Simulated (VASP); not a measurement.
# SmS: magnetic orders

Wanted: the lowest of several collinear orders of SmS. The start is a cell from a database of measured crystal structures.

Program: VASP 6.6.1. Level of theory: PBE, DFT+U (Sm f 6 eV), spin-polarised, from parallel moments; plane waves and PAW (Sm, S), in the first sound run; inputs show where later runs differ. Results are calculated unless marked as measured.

The database entry behind the starting cell differs from later determinations by our own check (inexact against later determinations), so it need not match the best structure at ambient conditions.

## 1. The structure

Symmetry: Fm-3m, No. 225, cubic system. Conventional cell: a = 5.880 Å, b = 5.880 Å, c = 5.880 Å, α = 90.00°, β = 90.00°, γ = 90.00°. Sm has 6 S at 2.94 Å nearest. Nearest to S lie 6 Sm at 2.94 Å. Farther neighbours and most contacts between anions are not listed.

Structure file:

```xyz
2
Lattice="0.0000 2.9400 2.9400 2.9400 0.0000 2.9400 2.9400 2.9400 0.0000" Properties=species:S:1:pos:R:3 pbc="T T T"
Sm    2.9400    2.9400    2.9400
S     0.0000    0.0000    0.0000
```

## 2. Magnetic order, 2 atoms, start order ferro

Each run starts from other signs of the moments at the same geometry and cutoff; gentle mixing helps it keep them. Any wave vector in a name is a fraction of the reciprocal vectors of the first cell as typed.

INCAR

```
SYSTEM = SmS
PREC = Accurate
ENCUT = 410
EDIFF = 1E-06
NELM = 150
ISMEAR = -1
SIGMA = 0.1
LREAL = .FALSE.
ALGO = Normal
GGA = PE
NBANDS = 18
ISPIN = 2
MAGMOM = 5 0
LDAU = .TRUE.
LDAUTYPE = 2
LDAUL = 3 -1
LDAUU = 6 0
LDAUJ = 0 0
LDAUPRINT = 1
LASPH = .TRUE.
LMAXMIX = 6
AMIX = 0.2
BMIX = 1E-04
AMIX_MAG = 0.8
BMIX_MAG = 1E-04
LORBIT = 11
LWAVE = .FALSE.
LCHARG = .TRUE.
KPAR = 4
```

POSCAR

```
SmS
1.0
    0.0000000000      2.9400000000      2.9400000000
    2.9400000000      0.0000000000      2.9400000000
    2.9400000000      2.9400000000      0.0000000000
Sm S
1 1
Direct
    0.5000000000      0.5000000000      0.5000000000
    0.0000000000      0.0000000000      0.0000000000
```

KPOINTS

```
Automatic mesh
0
Gamma
8 8 8
0 0 0
```

PAW data sets: Sm and S (PBE family, release 64).

On the command line:

```sh
$ mpirun -np 4 vasp_std
```

Log:

```text
[banner, memory and clock lines left out]
running    4 mpi-ranks, on    1 nodes
 distrk:  each k-point on    1 cores,    4 groups
 distr:  one band on    1 cores,    1 groups

 POSCAR found type information on POSCAR SmS
 POSCAR found :  2 types and       2 ions
 LDA part: xc-table for (Slater+PW92), standard interpolation
 POSCAR, INCAR and KPOINTS ok, starting setup
 FFT: planning ... GRIDC
 FFT: planning ... GRID_SOFT
 FFT: planning ... GRID
 WAVECAR not read
 entering main loop
       N       E                     dE             d eps       ncg     rms          rms(c)
DAV:   1     0.136162251667E+03    0.13616E+03   -0.72538E+03  2578   0.358E+03
DAV:   2     0.121437183864E+02   -0.12402E+03   -0.11387E+03  2694   0.308E+02
DAV:   3    -0.726375233213E+01   -0.19407E+02   -0.19018E+02  3376   0.125E+02
DAV:   4    -0.920700180978E+01   -0.19432E+01   -0.18991E+01  4092   0.305E+01
DAV:   5    -0.932738215799E+01   -0.12038E+00   -0.12020E+00  3410   0.705E+00    0.310E+01
DAV:   6    -0.146913127815E+02   -0.53639E+01   -0.52803E+00  3720   0.344E+01    0.196E+01
DAV:   7    -0.147650770294E+02   -0.73764E-01   -0.15355E+00  3160   0.288E+01    0.130E+01
DAV:   8    -0.150011568312E+02   -0.23608E+00   -0.11609E+00  3850   0.179E+01    0.106E+01
DAV:   9    -0.150501375562E+02   -0.48981E-01   -0.18233E-01  3494   0.871E+00    0.816E+00
DAV:  10    -0.151608606329E+02   -0.11072E+00   -0.16388E-01  3866   0.781E+00    0.364E+00
DAV:  11    -0.152040958030E+02   -0.43235E-01   -0.52672E-02  3936   0.348E+00    0.150E+00
DAV:  12    -0.152036441887E+02    0.45161E-03   -0.73095E-02  3250   0.534E+00    0.978E-01
DAV:  13    -0.152015975767E+02    0.20466E-02   -0.13418E-02  3624   0.153E+00    0.593E-01
DAV:  14    -0.152023374259E+02   -0.73985E-03   -0.79871E-04  3920   0.448E-01    0.466E-01
DAV:  15    -0.152022538240E+02    0.83602E-04   -0.22613E-03  3266   0.851E-01    0.266E-01
DAV:  16    -0.152025466959E+02   -0.29287E-03   -0.96406E-04  3680   0.330E-01    0.176E-01
DAV:  17    -0.152024035107E+02    0.14319E-03   -0.80459E-04  2954   0.544E-01    0.214E-02
DAV:  18    -0.152024105095E+02   -0.69988E-05   -0.53502E-05  3616   0.441E-02    0.237E-02
DAV:  19    -0.152024120171E+02   -0.15076E-05   -0.34101E-06  2832   0.267E-02    0.183E-02
DAV:  20    -0.152024136760E+02   -0.16589E-05   -0.67030E-07  2128   0.134E-02    0.120E-02
DAV:  21    -0.152024142494E+02   -0.57347E-06   -0.59090E-07  1952   0.146E-02
   1 F= -.15202414E+02 E0= -.15113089E+02  d E =-.178650E+00  mag=     5.9232
```

It took 20 s on 4 MPI ranks of AMD EPYC 9R45, shared host; peak memory 0.71 GiB; 76 s of CPU time.

Lines that name or quote the potential files are left out of all logs, and their timing lines are given in words.

From OUTCAR (step 2):

```text
ion  position               nearest neighbor table
   1  0.500  0.500  0.500-   2 2.94   2 2.94   2 2.94   2 2.94   2 2.94   2 2.94
   2  0.000  0.000  0.000-   1 2.94   1 2.94   1 2.94   1 2.94   1 2.94   1 2.94

  LATTYP: Found a face centered cubic cell.
 ALAT       =     5.8800000000

 Subroutine GETGRP returns: Found 48 space group operations
 (whereof 48 operations were pure point group operations)

The static configuration has the point symmetry O_h .

 Found     29 irreducible k-points:

   k-points           NKPTS =     29   k-points in BZ     NKDIM =     29   number of bands    NBANDS=     18

   dimension x,y,z NGX =    28 NGY =   28 NGZ =   28
   dimension x,y,z NGXF=    56 NGYF=   56 NGZF=   56

   ENCUT  =  410.0 eV  30.13 Ry    5.49 a.u.   6.86  6.86  6.86*2*pi/ulx,y,z

   NELECT =      22.0000    total number of electrons

 k-points in reciprocal lattice and weights: Automatic mesh
   0.00000000  0.00000000  0.00000000       0.002
   0.12500000  0.00000000  0.00000000       0.016
   0.25000000  0.00000000  0.00000000       0.016
   0.37500000  0.00000000  0.00000000       0.016
   0.50000000  0.00000000  0.00000000       0.008
   0.12500000  0.12500000  0.00000000       0.012
   0.25000000  0.12500000  0.00000000       0.047
   0.37500000  0.12500000  0.00000000       0.047
   0.50000000  0.12500000  0.00000000       0.047
[...]
-0.37500000  0.50000000  0.12500000       0.023
  -0.25000000  0.50000000  0.25000000       0.012

atom =   1  type =  1  l = 3

 onsite density matrix

spin component  1

  0.7227  0.0000 -0.1981 -0.0000  0.0000  0.0000  0.0000
  0.0000  0.9775  0.0000  0.0000  0.0000 -0.0000 -0.0000
 -0.1981  0.0000  0.8249  0.0000 -0.0000  0.0000 -0.0000
 -0.0000  0.0000  0.0000  0.5692 -0.0000 -0.0000 -0.0000
  0.0000  0.0000 -0.0000 -0.0000  0.8249 -0.0000  0.1981
  0.0000 -0.0000  0.0000 -0.0000 -0.0000  0.9784  0.0000
  0.0000 -0.0000 -0.0000 -0.0000  0.1981  0.0000  0.7227

spin component  2

  0.0024 -0.0000  0.0011  0.0000  0.0000  0.0000  0.0000
 -0.0000  0.0001 -0.0000 -0.0000 -0.0000  0.0000  0.0000
  0.0011 -0.0000  0.0018  0.0000 -0.0000  0.0000  0.0000
  0.0000 -0.0000  0.0000  0.0033 -0.0000  0.0000 -0.0000
  0.0000 -0.0000 -0.0000 -0.0000  0.0018  0.0000 -0.0011
  0.0000  0.0000  0.0000  0.0000  0.0000  0.0009  0.0000
  0.0000  0.0000  0.0000 -0.0000 -0.0011  0.0000  0.0024

 occupancies and eigenvectors

  o =  0.0001  v =  0.0000  0.0000  0.0000  0.0000  0.0000  0.0000  0.0000  0.0000 -1.0000 -0.0000 -0.0000  0.0000  0.0000  0.0000      0.0000  0.0000  0.0000  0.0000  0.0000  0.0000  0.0000  0.0000  0.0000  0.0000  0.0000  0.0000  0.0000  0.0000
  o =  0.0009  v =  0.0000  0.0000  0.0000  0.0000  0.0000  0.0000  0.0000 -0.6124 -0.0000  0.7906  0.0000  0.0031  0.0000  0.0024      0.0000  0.0000  0.0000  0.0000  0.0000  0.0000  0.0000  0.0000  0.0000  0.0000  0.0000  0.0000  0.0000  0.0000
  o =  0.0009  v =  0.0000  0.0000  0.0000  0.0000  0.0000  0.0000  0.0000 -0.0024 -0.0000  0.0031 -0.0000 -0.7906  0.0007 -0.6124      0.0000  0.0000  0.0000  0.0000  0.0000  0.0000  0.0000  0.0000  0.0000  0.0000  0.0000  0.0000  0.0000  0.0000
  o =  0.0009  v =  0.0000  0.0000  0.0000  0.0000  0.0000  0.0000  0.0000 -0.0000 -0.0000  0.0000  0.0000 -0.0006 -1.0000 -0.0004      0.0000  0.0000  0.0000  0.0000  0.0000  0.0000  0.0000  0.0000  0.0000  0.0000  0.0000  0.0000  0.0000  0.0000
  o =  0.0033  v =  0.0000  0.0000  0.0000  0.0000  0.0000  0.0000  0.0000 -0.7906  0.0000 -0.6124  0.0004 -0.0013 -0.0000  0.0016      0.0000  0.0000  0.0000  0.0000  0.0000  0.0000  0.0000  0.0000  0.0000  0.0000  0.0000  0.0000  0.0000  0.0000
  o =  0.0033  v =  0.0000  0.0000  0.0000  0.0000  0.0000  0.0000  0.0000  0.0011 -0.0000  0.0008  0.8718 -0.3000  0.0000  0.3873      0.0000  0.0000  0.0000  0.0000  0.0000  0.0000  0.0000  0.0000  0.0000  0.0000  0.0000  0.0000  0.0000  0.0000
  o =  0.0033  v =  0.0000  0.0000  0.0000  0.0000  0.0000  0.0000  0.0000  0.0013  0.0000  0.0010 -0.4899 -0.5339 -0.0000  0.6892      0.0000  0.0000  0.0000  0.0000  0.0000  0.0000  0.0000  0.0000  0.0000  0.0000  0.0000  0.0000  0.0000  0.0000
  o =  0.5692  v = -0.0004 -0.0000 -0.0003 -0.9930  0.0722 -0.0000 -0.0932  0.0000  0.0000  0.0000  0.0000  0.0000  0.0000  0.0000      0.0000  0.0000  0.0000  0.0000  0.0000  0.0000  0.0000  0.0000  0.0000  0.0000  0.0000  0.0000  0.0000  0.0000
  o =  0.5692  v =  0.7898  0.0000  0.6118 -0.0056 -0.0268 -0.0000  0.0346  0.0000  0.0000  0.0000  0.0000  0.0000  0.0000  0.0000      0.0000  0.0000  0.0000  0.0000  0.0000  0.0000  0.0000  0.0000  0.0000  0.0000  0.0000  0.0000  0.0000  0.0000
  o =  0.5692  v = -0.0349 -0.0000 -0.0270 -0.1177 -0.6075 -0.0000  0.7843  0.0000  0.0000  0.0000  0.0000  0.0000  0.0000  0.0000      0.0000  0.0000  0.0000  0.0000  0.0000  0.0000  0.0000  0.0000  0.0000  0.0000  0.0000  0.0000  0.0000  0.0000
  o =  0.9775  v =  0.0000 -1.0000  0.0000  0.0000 -0.0000  0.0000 -0.0000  0.0000  0.0000  0.0000  0.0000  0.0000  0.0000  0.0000      0.0000  0.0000  0.0000  0.0000  0.0000  0.0000  0.0000  0.0000  0.0000  0.0000  0.0000  0.0000  0.0000  0.0000
  o =  0.9784  v =  0.0000  0.0000  0.0000 -0.0000  0.1989  0.9678  0.1540  0.0000  0.0000  0.0000  0.0000  0.0000  0.0000  0.0000      0.0000  0.0000  0.0000  0.0000  0.0000  0.0000  0.0000  0.0000  0.0000  0.0000  0.0000  0.0000  0.0000  0.0000
  o =  0.9784  v =  0.0000 -0.0000  0.0000  0.0000  0.7652 -0.2515  0.5927  0.0000  0.0000  0.0000  0.0000  0.0000  0.0000  0.0000      0.0000  0.0000  0.0000  0.0000  0.0000  0.0000  0.0000  0.0000  0.0000  0.0000  0.0000  0.0000  0.0000  0.0000
  o =  0.9784  v =  0.6124 -0.0000 -0.7906 -0.0000 -0.0000  0.0000  0.0000  0.0000  0.0000  0.0000  0.0000  0.0000  0.0000  0.0000      0.0000  0.0000  0.0000  0.0000  0.0000  0.0000  0.0000  0.0000  0.0000  0.0000  0.0000  0.0000  0.0000  0.0000

 average (electrostatic) potential at core
       1 -38.9811       2 -87.3362

 E-fermi :   4.7331

 spin component 1
 k-point     1 :       0.0000    0.0000    0.0000
  band No.  band energies     occupation
    ...
      8       1.8368      1.00000
      9       2.1595      1.00000
     10       2.1595      1.00000
     11       2.1595      1.00000
     12       2.2820      1.00000
     13       5.1085      0.02288
     14       5.1085      0.02288
     15       5.1086      0.02288
     16       5.6490      0.00011
     17       5.6490      0.00011
    ...

 k-point     2 :       0.1250    0.0000    0.0000
  band No.  band energies     occupation
    ...
      8       1.6130      1.00000
      9       2.1407      1.00000
     10       2.1407      1.00000
     11       2.1601      1.00000
     12       2.2906      1.00000
     13       4.8571      0.22456
     14       4.9255      0.12746
     15       4.9255      0.12745
     16       5.8060      0.00002
     17       5.9579      0.00000
    ...

 k-point     3 :       0.2500    0.0000    0.0000
  band No.  band energies     occupation
    ...
      9       2.1008      1.00000
     10       2.1008      1.00000
     11       2.1617      1.00000
     12       2.3187      1.00000
     13       4.6699      0.65295
     14       4.7649      0.42114
     15       4.7650      0.42112
     16       6.1712      0.00000
     17       6.7128      0.00000
     18       6.7129      0.00000

 k-point     4 :       0.3750    0.0000    0.0000
  band No.  band energies     occupation
    ...
     11       2.1632      1.00000
     12       2.3523      1.00000
     13       4.6017      0.78827
     14       4.6971      0.58916
     15       4.6971      0.58914
     16       6.8595      0.00000
     17       7.7472      0.00000
     18       7.7473      0.00000

 k-point     5 :       0.5000    0.0000    0.0000
  band No.  band energies     occupation
    ...
     11       2.1638      1.00000
     12       2.3672      1.00000
     13       4.5895      0.80796
     14       4.6788      0.63266
     15       4.6788      0.63264
     16       7.8058      0.00000
     17       7.9760      0.00000
     18       8.4050      0.00000

 k-point     6 :       0.1250    0.1250    0.0000
  band No.  band energies     occupation
    ...
      8       1.7101      1.00000
      9       2.1446      1.00000
     10       2.1621      1.00000
     11       2.1622      1.00000
     12       2.2914      1.00000
     13       4.8437      0.24877
     14       4.9542      0.09881
     15       4.9542      0.09881
     16       5.2447      0.00597
     17       6.2798      0.00000
    ...

  Total        0.0035993      0.0035993      0.0035993     -0.0000000      0.0000000      0.0000000
  in kB        0.1134629      0.1134629      0.1134629     -0.0000000      0.0000000      0.0000000
  external PRESSURE =       0.1134629 kB  Pullay stress =       0.0000000 kB

  energy-cutoff  :      410.00
  volume of cell :       50.82
      direct lattice vectors                 reciprocal lattice vectors
     0.000000000  2.940000000  2.940000000    -0.170068027  0.170068027  0.170068027
     2.940000000  0.000000000  2.940000000     0.170068027 -0.170068027  0.170068027
     2.940000000  2.940000000  0.000000000     0.170068027  0.170068027 -0.170068027

 POSITION                                       TOTAL-FORCE (eV/Angst)
 -----------------------------------------------------------------------------------
      2.94000      2.94000      2.94000        -0.000000      0.000000     -0.000000
      0.00000      0.00000      0.00000         0.000000     -0.000000      0.000000
 -----------------------------------------------------------------------------------
    total drift:                                0.000000      0.000000      0.000000

  FREE ENERGIE OF THE ION-ELECTRON SYSTEM (eV)
  ---------------------------------------------------
  free  energy   TOTEN  =       -15.2024142494 eV

  energy  without entropy=      -15.0237640838  energy(sigma->0) =      -15.11308917

 total charge
# of ion       s       p       d       f       tot
--------------------------------------------------
    1        2.025   5.685   0.343   5.625  13.677
    2        1.318   2.446   0.000   0.000   3.763
--------------------------------------------------
tot          3.343   8.130   0.343   5.625  17.441

 magnetization (x)
# of ion       s       p       d       f       tot
--------------------------------------------------
    1       -0.021  -0.099   0.089   5.601   5.570
    2       -0.007  -0.067   0.000   0.000  -0.075
--------------------------------------------------
tot         -0.028  -0.166   0.089   5.601   5.495

[... 6 further parts left out ...]
```

The cell holds one magnetic atom, so no antiferromagnetic order fits into it. The k-mesh is coarse for a metal. DFT+U on an f shell has many metastable occupations, and no search among them was made.

Numbers from this step:

```
electronic cycles                                 : 21
electrons                                         : 22
free energy (TOTEN)                               : -15.20 eV
energy at zero smearing                           : -15.11 eV
Fermi energy                                      : 4.733 eV
moment of the cell, from the last line of the log : 5.923 μB
metallic                                          : yes
```

Spin moment in the PAW sphere by atom:

```
atom  spin moment in the PAW sphere (μB)
 Sm1                                5.57
  S2                               -0.07
```

Spin density in the ac plane of the conventional cell at fractional y = 0.000, with atoms of Sm and S within 0.2 Å of it.

Ten even steps from '_' (0.0 e/Å³) to '@' (7.8 e/Å³), each cell a mean:
```
____________..**##--____________
______________....______________
________________________________
________________________________
________________________________
________________________________
==::__________________________--
@@==________________________..##
##--________________________..**
..____________________________..
________________________________
________________________________
________________________________
________________________________
______________--==::____________
____________..##@@==____________
```
Columns run along a (5.9 Å), rows up along c (5.9 Å), edges of the conventional cell, whose origin can differ from the input's. Atoms in or near the plane, at fractional coordinates: Sm at (0.50, 0.00), Sm at (0.00, 0.50), S at (0.00, 0.00), S at (0.50, 0.50).

Valence density in the ac plane of the conventional cell at fractional y = 0.000, with atoms of Sm and S within 0.2 Å of it. It is the smooth field of the valence electrons, not physical close to the nuclei.

Ten even steps from '0' (0.1 e/Å³) to '9' (7.7 e/Å³), each cell a mean:
```
0100003896100010
1100001342000001
0000000010000000
0000000000000000
0000000000000000
2100000000000001
6410001111000026
9620001001000149
9610001001000038
4200000111000013
1000000000000000
0000000000000000
0000000000000000
0000000121000000
1100002664100011
0100014996200010
```
Columns run along a (5.9 Å), rows up along c (5.9 Å), edges of the conventional cell, whose origin can differ from the input's. Atoms in or near the plane, at fractional coordinates: Sm at (0.50, 0.00), Sm at (0.00, 0.50), S at (0.00, 0.00), S at (0.50, 0.50).

The largest moment at the end is 5.57 μB, and the moments of the cell sum to 5.92 μB.

(Continued in part 2 of 3.)

[Lines on the potential files, build, host, timing and source positions are cut from VASP's logs without a mark.]

[Logs are printed without paths, hosts, clocks, repeated set-up lines and the standing remarks that a program may print on its own settings, such as how far it seeks lower states.]

[Hosts, paths, dates, database ids (printed as entryN), source tags and the programs' standing remarks are cut or masked in the printed files.]

[Runs that stopped without an error message from VASP are left out.]

[In band tables of VASP the shares of atoms and orbitals are scaled to a sum of 1 inside the atoms' spheres.]
